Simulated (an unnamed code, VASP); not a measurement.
# BaAlGeH in VASP and in the unnamed code

The input INCAR:

```
PREC = Accurate ; ENCUT = 520
EDIFF = 1E-6 ; ISMEAR = 0
SIGMA = 0.05 ; LREAL = False
LASPH = True ; NELM = 100
ALGO = Fast ; ISIF = 2
LWAVE = False ; LCHARG = False
GGA = CA ; NBANDS = 22
```

File KPOINTS:

```
regular mesh
0
Gamma
  9 9 6
```

The input POSCAR:

```
BaAlGeH
1.0
    4.3448392139      0.0000000000      0.0000000000
   -2.1724196070      3.7627411346      0.0000000000
    0.0000000000      0.0000000000      5.2160600000
Ba Al Ge H
1 1 1 1
Direct
    0.0000000000      0.0000000000      0.0000000000
    0.6666666667      0.3333333333      0.5395000000
    0.3333333333      0.6666666667      0.4551000000
    0.6666666667      0.3333333333      0.8703000000
```

Input for the unnamed code:

```yaml
crystal:
  lattice:
    - [4.3448392139, 0.0, 0.0]
    - [-2.172419607, 3.7627411346, 0.0]
    - [0.0, 0.0, 5.21606]
  atoms:
    - { symbol: Ba, position: [0.0, 0.0, 0.0] }
    - { symbol: Al, position: [0.6666666667, 0.3333333333, 0.5395] }
    - { symbol: Ge, position: [0.3333333333, 0.6666666667, 0.4551] }
    - { symbol: H, position: [0.6666666667, 0.3333333333, 0.8703] }
basis:
  ecutwfc: 420
kpoints:
  mp_grid: { grid: [9, 9, 6] }
hamiltonian:
  xc: lda
scf:
  occupations: { method: gaussian, width: 0.05 }
output:
  forces: true
  stress: true
  eigenvalues: true
```

Alike in both runs: task single point; functional LDA; k mesh 9 × 9 × 6; occupations gaussian, width 0.05 eV; no spin polarisation.

```csv
,VASP,unnamed code
version,VASP 6.6.1,unnamed code
potentials or method,"VASP PAW LDA potentials, release 64 (Ba_sv, Al, Ge_d, H)","scalar-relativistic, plane waves, PAW"
plane-wave cutoff (eV),520,420
valence electrons in the cell,28,28
```

The unnamed code gave:

* gap on the k mesh at the Fermi level (eV): 0.73
* least direct gap on the mesh (eV): 1.18
* pressure (GPa): -2.7
* largest component of the traceless stress (GPa): 0.17
* rms of the force components (eV/Å): 0.044

**Question.** Estimate VASP's values.

**Answer.** gap on the k mesh at the Fermi level (eV): 0.70; least direct gap on the mesh (eV): 1.20; pressure (GPa): -2.3; largest component of the traceless stress (GPa): 0.14; rms of the force components (eV/Å): 0.042.

Atom by atom the forces differ by 0.011 eV/Å (rms over components).

Caveats: spin-orbit coupling is left out, which moves the levels of the heavy elements; an odd mesh through Γ misses points on the zone boundary, where band edges often lie. A hybrid or GW would open this gap; LDA tends to underestimate it.
